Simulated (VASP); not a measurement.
# YF3 (Pnma) in VASP: single point with r2SCAN

Aim: the single point of YF3 with r2SCAN.

Program: VASP 6.6.1. These are calculated values, not measurements. Logs are shortened: lines on timing, memory, paths and dates and some standing lists are left out, and cuts for length are marked.

### 1 The cell of the first run

The structure is orthorhombic, space group Pnma (No. 62). Conventional cell: a = 6.377 Å, b = 6.863 Å, c = 4.377 Å, α = 90.00°, β = 90.00°, γ = 90.00°. Within 3.0 Å of Y (site symmetry m) lie 9 F at 2.29 to 2.50 Å. Within 3.0 Å of F (site symmetry m) lie 3 Y at 2.29 to 2.50 Å and 10 F at 2.58 to 2.93 Å. Within 3.0 Å of F (site symmetry 1) lie 3 Y at 2.29 to 2.30 Å and 9 F at 2.51 to 2.93 Å.

### 2 Single point, r2SCAN

POSCAR reads:

```
YF3
1.0
    6.3769628495      0.0000000000      0.0000000000
    0.0000000000      6.8632920938      0.0000000000
    0.0000000000      0.0000000000      4.3773096596
Y F
4 12
Direct
    0.3689015077      0.2500000000      0.0620024720
    0.1310984923      0.7500000000      0.5620024720
    0.8689015077      0.2500000000      0.4379975280
    0.6310984923      0.7500000000      0.9379975280
    0.5225812349      0.2500000000      0.5882043579
    0.9774187651      0.7500000000      0.0882043579
    0.0225812349      0.2500000000      0.9117956421
    0.4774187651      0.7500000000      0.4117956421
    0.1653073229      0.0631848861      0.3796645427
    0.3346926771      0.9368151139      0.8796645427
    0.6653073229      0.4368151139      0.1203354573
    0.8346926771      0.5631848861      0.6203354573
    0.8346926771      0.9368151139      0.6203354573
    0.6653073229      0.0631848861      0.1203354573
    0.3346926771      0.5631848861      0.8796645427
    0.1653073229      0.4368151139      0.3796645427
```

INCAR.step1 reads:

```
ALGO = Normal
EDIFF = 1E-4
ENCUT = 520
GGA = PE
ISMEAR = -1
LASPH = T
LCHARG = F
LREAL = Auto
LWAVE = T
NBANDS = 78
NELM = 60
PREC = Accurate
SIGMA = 0.02
```

INCAR.step2 reads:

```
ALGO = Normal
EDIFF = 1E-6
ENCUT = 520
ISIF = 2
ISMEAR = -1
ISTART = 1
LASPH = T
LCHARG = F
LMIXTAU = T
LREAL = Auto
LWAVE = F
METAGGA = R2SCAN
NBANDS = 78
NELM = 60
PREC = Accurate
SIGMA = 0.02
```

KPOINTS reads:

```
k-points
0
Gamma
  4 4 6
```

Potentials or basis: VASP PAW PBE potentials, release 64 (Y_sv, F).

Started as:

```bash
> cat potpaw_PBE.64/Y_sv/POTCAR potpaw_PBE.64/F/POTCAR > POTCAR
> cp INCAR.step1 INCAR
> mpirun -np 1 vasp_std > vasp.out
> cp INCAR.step2 INCAR
> mpirun -np 1 vasp_std > vasp.out
```

OUTCAR:

```text
EDIFF = 1E-6
   ENCUT = 520
   ISIF = 2
   ISMEAR = -1
   ISTART = 1
   LASPH = T
   LREAL = Auto
   METAGGA = R2SCAN
   NELM = 60
   PREC = Accurate

 ion  position               nearest neighbor table
   1  0.369  0.250  0.062-   5 2.29   9 2.29  16 2.29  14 2.30  11 2.30  15 2.30  10 2.30   7 2.30
                             5 2.50   3 3.59   3 3.59   4 3.86   4 3.86   3 4.20   3 4.20   2 4.34
   2  0.131  0.750  0.562-   6 2.29  10 2.29  15 2.29  13 2.30  12 2.30   9 2.30  16 2.30   8 2.30
                             6 2.50   4 3.59   4 3.59   3 3.86   3 3.86   4 4.20   4 4.20   1 4.34
   3  0.869  0.250  0.438-   7 2.29  11 2.29  14 2.29   9 2.30  16 2.30  12 2.30  13 2.30   5 2.30
                             7 2.50   1 3.59   1 3.59   2 3.86   2 3.86   1 4.20   1 4.20   4 4.34
   4  0.631  0.750  0.938-   8 2.29  12 2.29  13 2.29  10 2.30  15 2.30  14 2.30  11 2.30   6 2.30
                             8 2.50   2 3.59   2 3.59   1 3.86   1 3.86   2 4.20   2 4.20   3 4.34
   5  0.523  0.250  0.588-   1 2.29   3 2.30   1 2.50
   6  0.977  0.750  0.088-   2 2.29   4 2.30   2 2.50
   7  0.023  0.250  0.912-   3 2.29   1 2.30   3 2.50
   8  0.477  0.750  0.412-   4 2.29   2 2.30   4 2.50
   9  0.165  0.063  0.380-   1 2.29   3 2.30   2 2.30
  10  0.335  0.937  0.880-   2 2.29   4 2.30   1 2.30
  11  0.665  0.437  0.120-   3 2.29   1 2.30   4 2.30
  12  0.835  0.563  0.620-   4 2.29   2 2.30   3 2.30
  13  0.835  0.937  0.620-   4 2.29   2 2.30   3 2.30
  14  0.665  0.063  0.120-   3 2.29   1 2.30   4 2.30
  15  0.335  0.563  0.880-   2 2.29   4 2.30   1 2.30
  16  0.165  0.437  0.380-   1 2.29   3 2.30   2 2.30

  LATTYP: Found a simple orthorhombic cell.
 ALAT       =     4.3773096596
 B/A-ratio  =     1.4568224196
 C/A-ratio  =     1.5679247363

  Lattice vectors:

 A1 = (   0.0000000000,   0.0000000000,   4.3773096596)
 A2 = (   6.3769628495,   0.0000000000,   0.0000000000)
 A3 = (   0.0000000000,   6.8632920938,   0.0000000000)

Analysis of symmetry for initial positions (statically):
=====================================================================
 Subroutine PRICEL returns:
 Original cell was already a primitive cell.

 Routine SETGRP: Setting up the symmetry group for a
 simple orthorhombic supercell.

 Subroutine GETGRP returns: Found  8 space group operations
 (whereof  2 operations were pure point group operations)
 out of a pool of  8 trial point group operations.

The static configuration has the point symmetry S_2 .
 The point group associated with its full space group is D_2h.

Analysis of symmetry for dynamics (positions and initial velocities):
=====================================================================
 Subroutine PRICEL returns:
 Original cell was already a primitive cell.

 Routine SETGRP: Setting up the symmetry group for a
 simple orthorhombic supercell.

 Subroutine GETGRP returns: Found  8 space group operations
 (whereof  2 operations were pure point group operations)
 out of a pool of  8 trial point group operations.

The dynamic configuration has the point symmetry S_2 .
 The point group associated with its full space group is D_2h.

 Subroutine INISYM returns: Found  8 space group operations
 (whereof  2 operations are pure point group operations),
 and found     1 'primitive' translations

----------------------------------------------------------------------------------------

                                     Primitive cell

  volume of cell :     191.5815

  direct lattice vectors                    reciprocal lattice vectors
     6.376962849  0.000000000  0.000000000     0.156814462  0.000000000  0.000000000
     0.000000000  6.863292094  0.000000000     0.000000000  0.145702672  0.000000000
     0.000000000  0.000000000  4.377309660     0.000000000  0.000000000  0.228450824

  length of vectors
     6.376962849  6.863292094  4.377309660     0.156814462  0.145702672  0.228450824

  position of ions in fractional coordinates (direct lattice)
     0.368901508  0.250000000  0.062002472
     0.131098492  0.750000000  0.562002472
     0.868901508  0.250000000  0.437997528
     0.631098492  0.750000000  0.937997528
     0.522581235  0.250000000  0.588204358
     0.977418765  0.750000000  0.088204358
[... 8 lines left out ...]
     0.334692677  0.563184886  0.879664543
     0.165307323  0.436815114  0.379664543

  ion indices of the primitive-cell ions
   primitive index   ion index
                 1           1
                 2           2
                 3           3
                 4           4
                 5           5
                 6           6
[... 8 lines left out ...]
                15          15
                16          16

----------------------------------------------------------------------------------------

 KPOINTS: k-points

Automatic generation of k-mesh.
 Grid dimensions read from file:
 generate k-points for:    4    4    6

 Generating k-lattice:

  Cartesian coordinates                     Fractional coordinates (reciprocal lattice)
     0.039203616  0.000000000  0.000000000     0.250000000  0.000000000  0.000000000
     0.000000000  0.036425668  0.000000000     0.000000000  0.250000000  0.000000000
     0.000000000  0.000000000  0.038075137     0.000000000  0.000000000  0.166666667

  Length of vectors
     0.039203616  0.036425668  0.038075137

  Shift w.r.t. Gamma in fractional coordinates (k-lattice)
     0.000000000  0.000000000  0.000000000

 Subroutine IBZKPT returns following result:
 ===========================================

 Found     36 irreducible k-points:

 Following reciprocal coordinates:
            Coordinates               Weight
  0.000000  0.000000  0.000000      1.000000
  0.250000  0.000000  0.000000      2.000000
  0.500000  0.000000  0.000000      1.000000
  0.000000  0.250000  0.000000      2.000000
  0.250000  0.250000  0.000000      4.000000
  0.500000  0.250000  0.000000      2.000000
[... 16 lines left out ...]
  0.250000  0.250000  0.333333      8.000000
  0.500000  0.250000  0.333333      4.000000
 [... further k-points ...]
   k-points           NKPTS =     36   k-points in BZ     NKDIM =     36   number of bands    NBANDS=     78
   number of dos      NEDOS =    301   number of ions     NIONS =     16
   total plane-waves  NPLWV =  93312
   dimension x,y,z NGX =    48 NGY =   54 NGZ =   36
   dimension x,y,z NGXF=    96 NGYF=  108 NGZF=   72
   ions per type =               4  12
   NGX,Y,Z   is equivalent  to a cutoff of  12.51, 13.08, 13.67 a.u.
   NGXF,Y,Z  is equivalent  to a cutoff of  25.03, 26.16, 27.34 a.u.
 SYSTEM =  unknown system
   PREC   = accura    normal or accurate (medium, high low for compatibility)
   ISTART =      1    job   : 0-new  1-cont  2-samecut
   ICHARG =      0    charge: 1-file 2-atom 10-const
   ISPIN  =      1    spin polarized calculation?
   LNONCOLLINEAR =      F non collinear calculations
   LSORBIT =      F    spin-orbit coupling
   LASPH  =      T    aspherical Exc in radial PAW
   ENCUT  =  520.0 eV  38.22 Ry    6.18 a.u.  11.86 12.76  8.14*2*pi/ulx,y,z
   NELM   =     60;   NELMIN=  2; NELMDL=  0     # of ELM steps
   EDIFF  = 0.1E-05   stopping-criterion for ELM
   LREAL  =      T    real-space projection
   EDIFFG = 0.1E-04   stopping-criterion for IOM
   NSW    =      0    number of steps for IOM
   IBRION =     -1    ionic relax: 0-MD 1-quasi-New 2-CG
   NFREE  =      0    steps in history (QN), initial steepest desc. (CG)
   ISIF   =      2    stress and relaxation
   ISYM   =      2    0-nonsym 1-usesym 2-fastsym
   POTIM  = 0.5000    time-step for ionic-motion
   TEBEG  =    0.0;   TEEND  =   0.0 temperature during run
   PSTRESS=    0.0 pullay stress
   NELECT =     128.0000    total number of electrons
   NUPDOWN=      -1.0000    fix difference up-down
   EMIN   =  10.00;   EMAX   =-10.00  energy-range for DOS
   EFERMI =   0.00;   METHOD = LEGACY
   ISMEAR =    -1;   SIGMA  =   0.02  broadening in eV -4-tet -1-fermi 0-gaus
   EFERMI_NEDOS =   21; number of points for ismear=-14 and -15
   IALGO  =     38    algorithm
   IMIX   =      4    mixing-type and parameters
     AMIX     =   0.40;   BMIX     =  1.00
     AMIX_MAG =   1.60;   BMIX_MAG =  1.00
  volume/ion in A,a.u.               =      11.97        80.80
  Fermi-wavevector in a.u.,A,eV,Ry     =   1.431178  2.704534 27.868406  2.048270
  Thomas-Fermi vector in A             =   2.550943
   LORBIT       =      0    0 simple, 1 ext, 2 COOP (PROOUT), +10 PAW based schemes
   METAGGA = R2SCAN    functional components
   LHFCALC =     F    Hartree Fock is set to
   AEXX    =    0.0000 exact exchange contribution
   IVDW    =     0    specifies the selected vdW correction
   LEPSILON=     F    determine dielectric tensor
   LRPA    =     F    only Hartree local field effects (RPA)
 non-spin polarized calculation
  energy-cutoff  :      520.00
  volume of cell :      191.58
 maximum number of plane-waves:      5196
 NGX is ok and might be reduce to    48
   NGX = 23   NGY = 25   NGZ = 17

 number of electron     128.0000010 magnetization

 Free energy of the ion-electron system (eV)
  ---------------------------------------------------
  ext. energy  EPLUGINS =         0.00000000
  ---------------------------------------------------
  free energy    TOTEN  =      -190.21819112 eV

  energy without entropy =     -190.21819112  energy(sigma->0) =     -190.21819112

 E-fermi :  -0.3998     XC(G=0): -11.1947

 val. band max:       -0.9216099605   @ k =   0.0000   0.0000   0.5000
 cond. band min:       7.7422173776   @ k =   0.0000   0.0000   0.5000
 fundamental gap:      8.6638273381
 Fermi energy:        -0.3998406504

 k-point     1 :       0.0000    0.0000    0.0000
  band No.  band energies     occupation
      1     -40.7039      2.00000
      2     -40.6738      2.00000
      3     -40.6495      2.00000
      4     -40.6419      2.00000
      5     -23.4141      2.00000
      6     -23.2501      2.00000
[... 68 lines left out ...]
     75       9.0800      0.00000
     76       9.2314      0.00000

 k-point     2 :       0.2500    0.0000    0.0000
  band No.  band energies     occupation
      1     -40.6965      2.00000
      2     -40.6686      2.00000
      3     -40.6588      2.00000
      4     -40.6453      2.00000
      5     -23.3393      2.00000
      6     -23.2167      2.00000
[... 68 lines left out ...]
     75       9.1187      0.00000
     76       9.2375      0.00000

 k-point     3 :       0.5000    0.0000    0.0000
  band No.  band energies     occupation
      1     -40.6783      2.00000
      2     -40.6783      2.00000
      3     -40.6564      2.00000
      4     -40.6564      2.00000
      5     -23.1259      2.00000
      6     -23.1259      2.00000
[... 1648 lines left out ...]
     75       9.1775      0.00000
     76       9.3766      0.00000

 k-point    24 :       0.5000    0.2500    0.3333
  band No.  band energies     occupation
      1     -40.6715      2.00000
      2     -40.6715      2.00000
      3     -40.6577      2.00000
      4     -40.6577      2.00000
      5     -23.1917      2.00000
      6     -23.1917      2.00000
[... 68 lines left out ...]
     75       9.2454      0.00000
     76       9.2454      0.00000

 [... further k-points ...]

 [bands above 76 left out]

------------------------ aborting loop because EDIFF is reached ----------------------------------------

  FORCE on cell =-STRESS in cart. coord.  units (eV):
  Direction    XX          YY          ZZ          XY          YZ          ZX
  --------------------------------------------------------------------------------------
  -------------------------------------------------------------------------------------
  Total       -0.0698349     -0.1648065     -0.2635281      0.0000000      0.0000000      0.0000000
  in kB       -0.5840220     -1.3782606     -2.2038595      0.0000000      0.0000000      0.0000000
  external PRESSURE =      -1.3887141 kB  Pullay stress =       0.0000000 kB

 VOLUME and BASIS-vectors are now :
 -----------------------------------------------------------------------------
  energy-cutoff  :      520.00
  volume of cell :      191.58
      direct lattice vectors                 reciprocal lattice vectors
     6.376962849  0.000000000  0.000000000     0.156814462  0.000000000  0.000000000
     0.000000000  6.863292094  0.000000000     0.000000000  0.145702672  0.000000000
     0.000000000  0.000000000  4.377309660     0.000000000  0.000000000  0.228450824

 POSITION                                       TOTAL-FORCE (eV/Angst)
 -----------------------------------------------------------------------------------
      2.35247      1.71582      0.27140        -0.007446     -0.000000     -0.006350
      0.83601      5.14747      2.46006         0.007446     -0.000000     -0.006350
      5.54095      1.71582      1.91725        -0.007446     -0.000000      0.006350
      4.02449      5.14747      4.10591         0.007446     -0.000000      0.006350
      3.33248      1.71582      2.57475        -0.002995     -0.000000      0.002669
      6.23296      5.14747      0.38610         0.002995     -0.000000      0.002669
[... 8 lines left out ...]
      2.13432      3.86530      3.85056        -0.006238     -0.001946      0.003274
      1.05416      2.99799      1.66191         0.006238      0.001946      0.003274
 -----------------------------------------------------------------------------------
    total drift:                                0.000000      0.000000     -0.000000

  FREE ENERGIE OF THE ION-ELECTRON SYSTEM (eV)
  ---------------------------------------------------
  free  energy   TOTEN  =      -190.2181911190 eV

  energy  without entropy=     -190.2181911190  energy(sigma->0) =     -190.21819112
```

It took 59 min on 1 thread of Oxide Virtual Turin-like, shared host; peak memory 0.5 GiB.

Results:

```
Free energy            : -190.2182 eV
Pressure               : -0.1 GPa
Largest force          : 0.010 eV/Å
Band gap on the k mesh : 8.66 eV
```

Forces in eV/Å, atoms in the order of the input:
```
Y   -0.007  0.000 -0.006
Y    0.007  0.000 -0.006
Y   -0.007  0.000  0.006
Y    0.007  0.000  0.006
F   -0.003  0.000  0.003
F    0.003  0.000  0.003
F   -0.003  0.000 -0.003
F    0.003  0.000 -0.003
F    0.006 -0.002  0.003
F   -0.006  0.002  0.003
F    0.006  0.002 -0.003
F   -0.006 -0.002 -0.003
F   -0.006  0.002 -0.003
F    0.006 -0.002 -0.003
F   -0.006 -0.002  0.003
F    0.006  0.002  0.003
```

Stress tensor (GPa, compression positive):
```
-0.06  0.00  0.00
 0.00 -0.14  0.00
 0.00  0.00 -0.22
```

Caveat: the PAW data sets were made with another functional, which shifts forces and pressure a little. A k mesh can miss the band edges.
